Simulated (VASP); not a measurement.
# Mg3CdO4 (Pm-3m) in VASP: a series of runs

One crystal, Mg3CdO4, is run at these levels: r2SCAN; tasks: single point.

Everything below comes from runs of VASP 6.6.1. Logs are shortened: lines on timing, memory, paths and dates and some standing lists are left out, and cuts for length are marked.

## Step 1: The structure

Symmetry: Pm-3m, No. 221, cubic system. Conventional cell: a = 4.447 Å, b = 4.447 Å, c = 4.447 Å, α = 90.00°, β = 90.00°, γ = 90.00°. Mg (site symmetry 4/mmm) is surrounded by 6 O at 2.22 Å. Cd (site symmetry m-3m) has 6 O at 2.22 Å as nearest neighbours. Around O (site symmetry 4/mmm) lie 4 Mg at 2.22 Å and 2 Cd at 2.22 Å. Around O (site symmetry m-3m) lie 6 Mg at 2.22 Å.

The cell comes from a database or a generator and needn't be the stable form of this composition.

## Step 2: Single point, r2SCAN

The input, POSCAR:

```
Mg3CdO4
1.0
    4.4466410000      0.0000000000      0.0000000000
    0.0000000000      4.4466410000      0.0000000000
    0.0000000000      0.0000000000      4.4466410000
Mg Cd O
3 1 4
Direct
    0.0000000000      0.5000000000      0.5000000000
    0.5000000000      0.0000000000      0.5000000000
    0.5000000000      0.5000000000      0.0000000000
    0.0000000000      0.0000000000      0.0000000000
    0.5000000000      0.0000000000      0.0000000000
    0.5000000000      0.5000000000      0.5000000000
    0.0000000000      0.0000000000      0.5000000000
    0.0000000000      0.5000000000      0.0000000000
```

The input, INCAR.step1:

```
PREC = Accurate
ENCUT = 520
ISMEAR = 0
SIGMA = 0.01
LREAL = F
LASPH = T
NELM = 100
NBANDS = 31
GGA = PE
ALGO = Normal
EDIFF = 1E-4
LWAVE = T
LCHARG = F
```

The input, INCAR.step2:

```
PREC = Accurate
ENCUT = 520
EDIFF = 1E-6
ISMEAR = 0
SIGMA = 0.01
LREAL = F
LASPH = T
NELM = 100
ALGO = Normal
ISIF = 2
LWAVE = F
LCHARG = F
METAGGA = R2SCAN
LMIXTAU = T
NBANDS = 31
ISTART = 1
```

The input, KPOINTS:

```
Automatic mesh
0
Gamma
  3 3 3
```

Potentials or basis: VASP PAW PBE potentials, release 64 (Mg, Cd, O).

Command:

```sh
cat potpaw_PBE.64/Mg/POTCAR potpaw_PBE.64/Cd/POTCAR potpaw_PBE.64/O/POTCAR > POTCAR
cp INCAR.step1 INCAR
mpirun -np 1 vasp_std > vasp.out
cp INCAR.step2 INCAR
mpirun -np 1 vasp_std > vasp.out
```

OUTCAR:

```text
PREC = Accurate
   ENCUT = 520
   EDIFF = 1E-6
   ISMEAR = 0
   LREAL = F
   LASPH = T
   NELM = 100
   ISIF = 2
   METAGGA = R2SCAN
   ISTART = 1

 ion  position               nearest neighbor table
   1  0.000  0.500  0.500-   6 2.22   7 2.22   8 2.22   8 2.22   7 2.22   6 2.22   3 3.14   4 3.14
                             2 3.14   2 3.14   4 3.14   3 3.14   4 3.14   2 3.14   3 3.14   4 3.14
   2  0.500  0.000  0.500-   5 2.22   6 2.22   7 2.22   5 2.22   6 2.22   7 2.22   3 3.14   4 3.14
                             1 3.14   1 3.14   3 3.14   3 3.14   3 3.14   1 3.14   4 3.14   4 3.14
   3  0.500  0.500  0.000-   5 2.22   6 2.22   8 2.22   6 2.22   5 2.22   8 2.22   1 3.14   2 3.14
                             1 3.14   2 3.14   4 3.14   2 3.14   2 3.14   1 3.14   4 3.14   4 3.14
   4  0.000  0.000  0.000-   5 2.22   7 2.22   8 2.22   7 2.22   8 2.22   5 2.22   1 3.14   2 3.14
                             1 3.14   1 3.14   3 3.14   2 3.14   1 3.14   2 3.14   3 3.14   3 3.14
   5  0.500  0.000  0.000-   2 2.22   3 2.22   4 2.22   2 2.22   3 2.22   4 2.22
   6  0.500  0.500  0.500-   1 2.22   2 2.22   3 2.22   3 2.22   2 2.22   1 2.22
   7  0.000  0.000  0.500-   1 2.22   2 2.22   4 2.22   4 2.22   1 2.22   2 2.22
   8  0.000  0.500  0.000-   1 2.22   3 2.22   4 2.22   1 2.22   4 2.22   3 2.22

  LATTYP: Found a simple cubic cell.
 ALAT       =     4.4466410000

  Lattice vectors:

 A1 = (   4.4466410000,   0.0000000000,   0.0000000000)
 A2 = (   0.0000000000,   4.4466410000,   0.0000000000)
 A3 = (   0.0000000000,   0.0000000000,   4.4466410000)

Analysis of symmetry for initial positions (statically):
=====================================================================
 Subroutine PRICEL returns:
 Original cell was already a primitive cell.

 Routine SETGRP: Setting up the symmetry group for a
 simple cubic supercell.

 Subroutine GETGRP returns: Found 48 space group operations
 (whereof 48 operations were pure point group operations)
 out of a pool of 48 trial point group operations.

The static configuration has the point symmetry O_h .

Analysis of symmetry for dynamics (positions and initial velocities):
=====================================================================
 Subroutine PRICEL returns:
 Original cell was already a primitive cell.

 Routine SETGRP: Setting up the symmetry group for a
 simple cubic supercell.

 Subroutine GETGRP returns: Found 48 space group operations
 (whereof 48 operations were pure point group operations)
 out of a pool of 48 trial point group operations.

The dynamic configuration has the point symmetry O_h .

 Subroutine INISYM returns: Found 48 space group operations
 (whereof 48 operations are pure point group operations),
 and found     1 'primitive' translations

----------------------------------------------------------------------------------------

                                     Primitive cell

  volume of cell :      87.9217

  direct lattice vectors                    reciprocal lattice vectors
     4.446641000  0.000000000  0.000000000     0.224888854  0.000000000  0.000000000
     0.000000000  4.446641000  0.000000000     0.000000000  0.224888854  0.000000000
     0.000000000  0.000000000  4.446641000     0.000000000  0.000000000  0.224888854

  length of vectors
     4.446641000  4.446641000  4.446641000     0.224888854  0.224888854  0.224888854

  position of ions in fractional coordinates (direct lattice)
     0.000000000  0.500000000  0.500000000
     0.500000000  0.000000000  0.500000000
     0.500000000  0.500000000  0.000000000
     0.000000000  0.000000000  0.000000000
     0.500000000  0.000000000  0.000000000
     0.500000000  0.500000000  0.500000000
     0.000000000  0.000000000  0.500000000
     0.000000000  0.500000000  0.000000000

  ion indices of the primitive-cell ions
   primitive index   ion index
                 1           1
                 2           2
                 3           3
                 4           4
                 5           5
                 6           6
                 7           7
                 8           8

----------------------------------------------------------------------------------------

 KPOINTS: Automatic mesh

Automatic generation of k-mesh.
 Grid dimensions read from file:
 generate k-points for:    3    3    3

 Generating k-lattice:

  Cartesian coordinates                     Fractional coordinates (reciprocal lattice)
     0.074962951  0.000000000  0.000000000     0.333333333  0.000000000  0.000000000
     0.000000000  0.074962951  0.000000000     0.000000000  0.333333333  0.000000000
     0.000000000  0.000000000  0.074962951     0.000000000  0.000000000  0.333333333

  Length of vectors
     0.074962951  0.074962951  0.074962951

  Shift w.r.t. Gamma in fractional coordinates (k-lattice)
     0.000000000  0.000000000  0.000000000

 Subroutine IBZKPT returns following result:
 ===========================================

 Found      4 irreducible k-points:

 Following reciprocal coordinates:
            Coordinates               Weight
  0.000000  0.000000  0.000000      1.000000
  0.333333  0.000000  0.000000      6.000000
  0.333333  0.333333  0.000000     12.000000
  0.333333  0.333333  0.333333      8.000000
   k-points           NKPTS =      4   k-points in BZ     NKDIM =      4   number of bands    NBANDS=     31
   number of dos      NEDOS =    301   number of ions     NIONS =      8
   total plane-waves  NPLWV =  46656
   dimension x,y,z NGX =    36 NGY =   36 NGZ =   36
   dimension x,y,z NGXF=    72 NGYF=   72 NGZF=   72
   ions per type =               3   1   4
   NGX,Y,Z   is equivalent  to a cutoff of  13.46, 13.46, 13.46 a.u.
   NGXF,Y,Z  is equivalent  to a cutoff of  26.92, 26.92, 26.92 a.u.
 SYSTEM =  unknown system
   PREC   = accura    normal or accurate (medium, high low for compatibility)
   ISTART =      1    job   : 0-new  1-cont  2-samecut
   ICHARG =      0    charge: 1-file 2-atom 10-const
   ISPIN  =      1    spin polarized calculation?
   LNONCOLLINEAR =      F non collinear calculations
   LSORBIT =      F    spin-orbit coupling
   LASPH  =      T    aspherical Exc in radial PAW
   ENCUT  =  520.0 eV  38.22 Ry    6.18 a.u.   8.27  8.27  8.27*2*pi/ulx,y,z
   NELM   =    100;   NELMIN=  2; NELMDL=  0     # of ELM steps
   EDIFF  = 0.1E-05   stopping-criterion for ELM
   LREAL  =      F    real-space projection
   EDIFFG = 0.1E-04   stopping-criterion for IOM
   NSW    =      0    number of steps for IOM
   IBRION =     -1    ionic relax: 0-MD 1-quasi-New 2-CG
   NFREE  =      0    steps in history (QN), initial steepest desc. (CG)
   ISIF   =      2    stress and relaxation
   ISYM   =      2    0-nonsym 1-usesym 2-fastsym
   POTIM  = 0.5000    time-step for ionic-motion
   TEBEG  =    0.0;   TEEND  =   0.0 temperature during run
   PSTRESS=    0.0 pullay stress
   NELECT =      42.0000    total number of electrons
   NUPDOWN=      -1.0000    fix difference up-down
   EMIN   =  10.00;   EMAX   =-10.00  energy-range for DOS
   EFERMI =   0.00;   METHOD = LEGACY
   ISMEAR =     0;   SIGMA  =   0.01  broadening in eV -4-tet -1-fermi 0-gaus
   EFERMI_NEDOS =   21; number of points for ismear=-14 and -15
   IALGO  =     38    algorithm
   IMIX   =      4    mixing-type and parameters
     AMIX     =   0.40;   BMIX     =  1.00
     AMIX_MAG =   1.60;   BMIX_MAG =  1.00
  volume/ion in A,a.u.               =      10.99        74.17
  Fermi-wavevector in a.u.,A,eV,Ry     =   1.279752  2.418381 22.283152  1.637766
  Thomas-Fermi vector in A             =   2.412220
   LORBIT       =      0    0 simple, 1 ext, 2 COOP (PROOUT), +10 PAW based schemes
   METAGGA = R2SCAN    functional components
   LHFCALC =     F    Hartree Fock is set to
   AEXX    =    0.0000 exact exchange contribution
   IVDW    =     0    specifies the selected vdW correction
   LEPSILON=     F    determine dielectric tensor
   LRPA    =     F    only Hartree local field effects (RPA)
 non-spin polarized calculation
 Gauss-broadening in eV      SIGMA  =   0.01
  energy-cutoff  :      520.00
  volume of cell :       87.92
 maximum number of plane-waves:      2378
 NGX is ok and might be reduce to    36
   NGX = 17   NGY = 17   NGZ = 17

 number of electron      41.9999985 magnetization

 Free energy of the ion-electron system (eV)
  ---------------------------------------------------
  ext. energy  EPLUGINS =         0.00000000
  ---------------------------------------------------
  free energy    TOTEN  =       -75.76738893 eV

  energy without entropy =      -75.76738893  energy(sigma->0) =      -75.76738893

 E-fermi :   2.8151     XC(G=0): -11.4402

 val. band max:        2.7686981409   @ k =   0.3333   0.3333   0.0000
 cond. band min:       5.1807653798   @ k =   0.0000   0.0000   0.0000
 fundamental gap:      2.4120672389
 Fermi energy:         2.8151022950

 k-point     1 :       0.0000    0.0000    0.0000
  band No.  band energies     occupation
      1     -15.8919      2.00000
      2     -14.9429      2.00000
      3     -14.9429      2.00000
      4     -14.7336      2.00000
      5      -3.4873      2.00000
      6      -3.4873      2.00000
[... 23 lines left out ...]
     30      14.0730      0.00000
     31      14.0730      0.00000

 k-point     2 :       0.3333    0.0000    0.0000
  band No.  band energies     occupation
      1     -15.6190      2.00000
      2     -15.0979      2.00000
      3     -14.9209      2.00000
      4     -14.7213      2.00000
      5      -4.0843      2.00000
      6      -3.7177      2.00000
[... 23 lines left out ...]
     30      13.8311      0.00000
     31      14.8152      0.00000

 k-point     3 :       0.3333    0.3333    0.0000
  band No.  band energies     occupation
      1     -15.3897      2.00000
      2     -15.0109      2.00000
      3     -14.9807      2.00000
      4     -14.8025      2.00000
      5      -4.2664      2.00000
      6      -3.9727      2.00000
[... 23 lines left out ...]
     30      14.3147      0.00000
     31      14.4883      0.00000

 k-point     4 :       0.3333    0.3333    0.3333
  band No.  band energies     occupation
      1     -15.2040      2.00000
      2     -14.9528      2.00000
      3     -14.9528      2.00000
      4     -14.8691      2.00000
      5      -4.2603      2.00000
      6      -4.2603      2.00000
[... 23 lines left out ...]
     30      15.0934      0.00000
     31      15.4825      0.00000

------------------------ aborting loop because EDIFF is reached ----------------------------------------

  FORCE on cell =-STRESS in cart. coord.  units (eV):
  Direction    XX          YY          ZZ          XY          YZ          ZX
  --------------------------------------------------------------------------------------
  -------------------------------------------------------------------------------------
  Total       -2.9895569     -2.9895569     -2.9895569      0.0000000      0.0000000      0.0000000
  in kB      -54.4780063    -54.4780063    -54.4780063      0.0000000      0.0000000      0.0000000
  external PRESSURE =     -54.4780063 kB  Pullay stress =       0.0000000 kB

 VOLUME and BASIS-vectors are now :
 -----------------------------------------------------------------------------
  energy-cutoff  :      520.00
  volume of cell :       87.92
      direct lattice vectors                 reciprocal lattice vectors
     4.446641000  0.000000000  0.000000000     0.224888854  0.000000000  0.000000000
     0.000000000  4.446641000  0.000000000     0.000000000  0.224888854  0.000000000
     0.000000000  0.000000000  4.446641000     0.000000000  0.000000000  0.224888854

 POSITION                                       TOTAL-FORCE (eV/Angst)
 -----------------------------------------------------------------------------------
      0.00000      2.22332      2.22332         0.000000      0.000000      0.000000
      2.22332      0.00000      2.22332         0.000000      0.000000      0.000000
      2.22332      2.22332      0.00000         0.000000      0.000000      0.000000
      0.00000      0.00000      0.00000         0.000000      0.000000      0.000000
      2.22332      0.00000      0.00000         0.000000      0.000000      0.000000
      2.22332      2.22332      2.22332         0.000000      0.000000      0.000000
      0.00000      0.00000      2.22332         0.000000      0.000000      0.000000
      0.00000      2.22332      0.00000         0.000000      0.000000      0.000000
 -----------------------------------------------------------------------------------
    total drift:                                0.000000      0.000000     -0.000000

  FREE ENERGIE OF THE ION-ELECTRON SYSTEM (eV)
  ---------------------------------------------------
  free  energy   TOTEN  =       -75.7673889332 eV

  energy  without entropy=      -75.7673889332  energy(sigma->0) =      -75.76738893
```

It took 39 s on 1 thread of Intel Xeon Platinum 8488C (Sapphire Rapids), shared host; peak memory 0.23 GiB.

What came out:

* Free energy: -75.7674 eV
* Pressure: -5.4 GPa
* Band gap on the k mesh: 2.41 eV, indirect (least direct gap 3.57 eV)

Caveat: the k mesh is coarse (spacing up to 0.47 Å⁻¹), so the values aren't converged; the PAW data sets were made with another functional, which shifts forces and pressure a little; an odd mesh through Γ misses points on the zone boundary, where band edges often lie.

(Continued in part 2 of 2.)
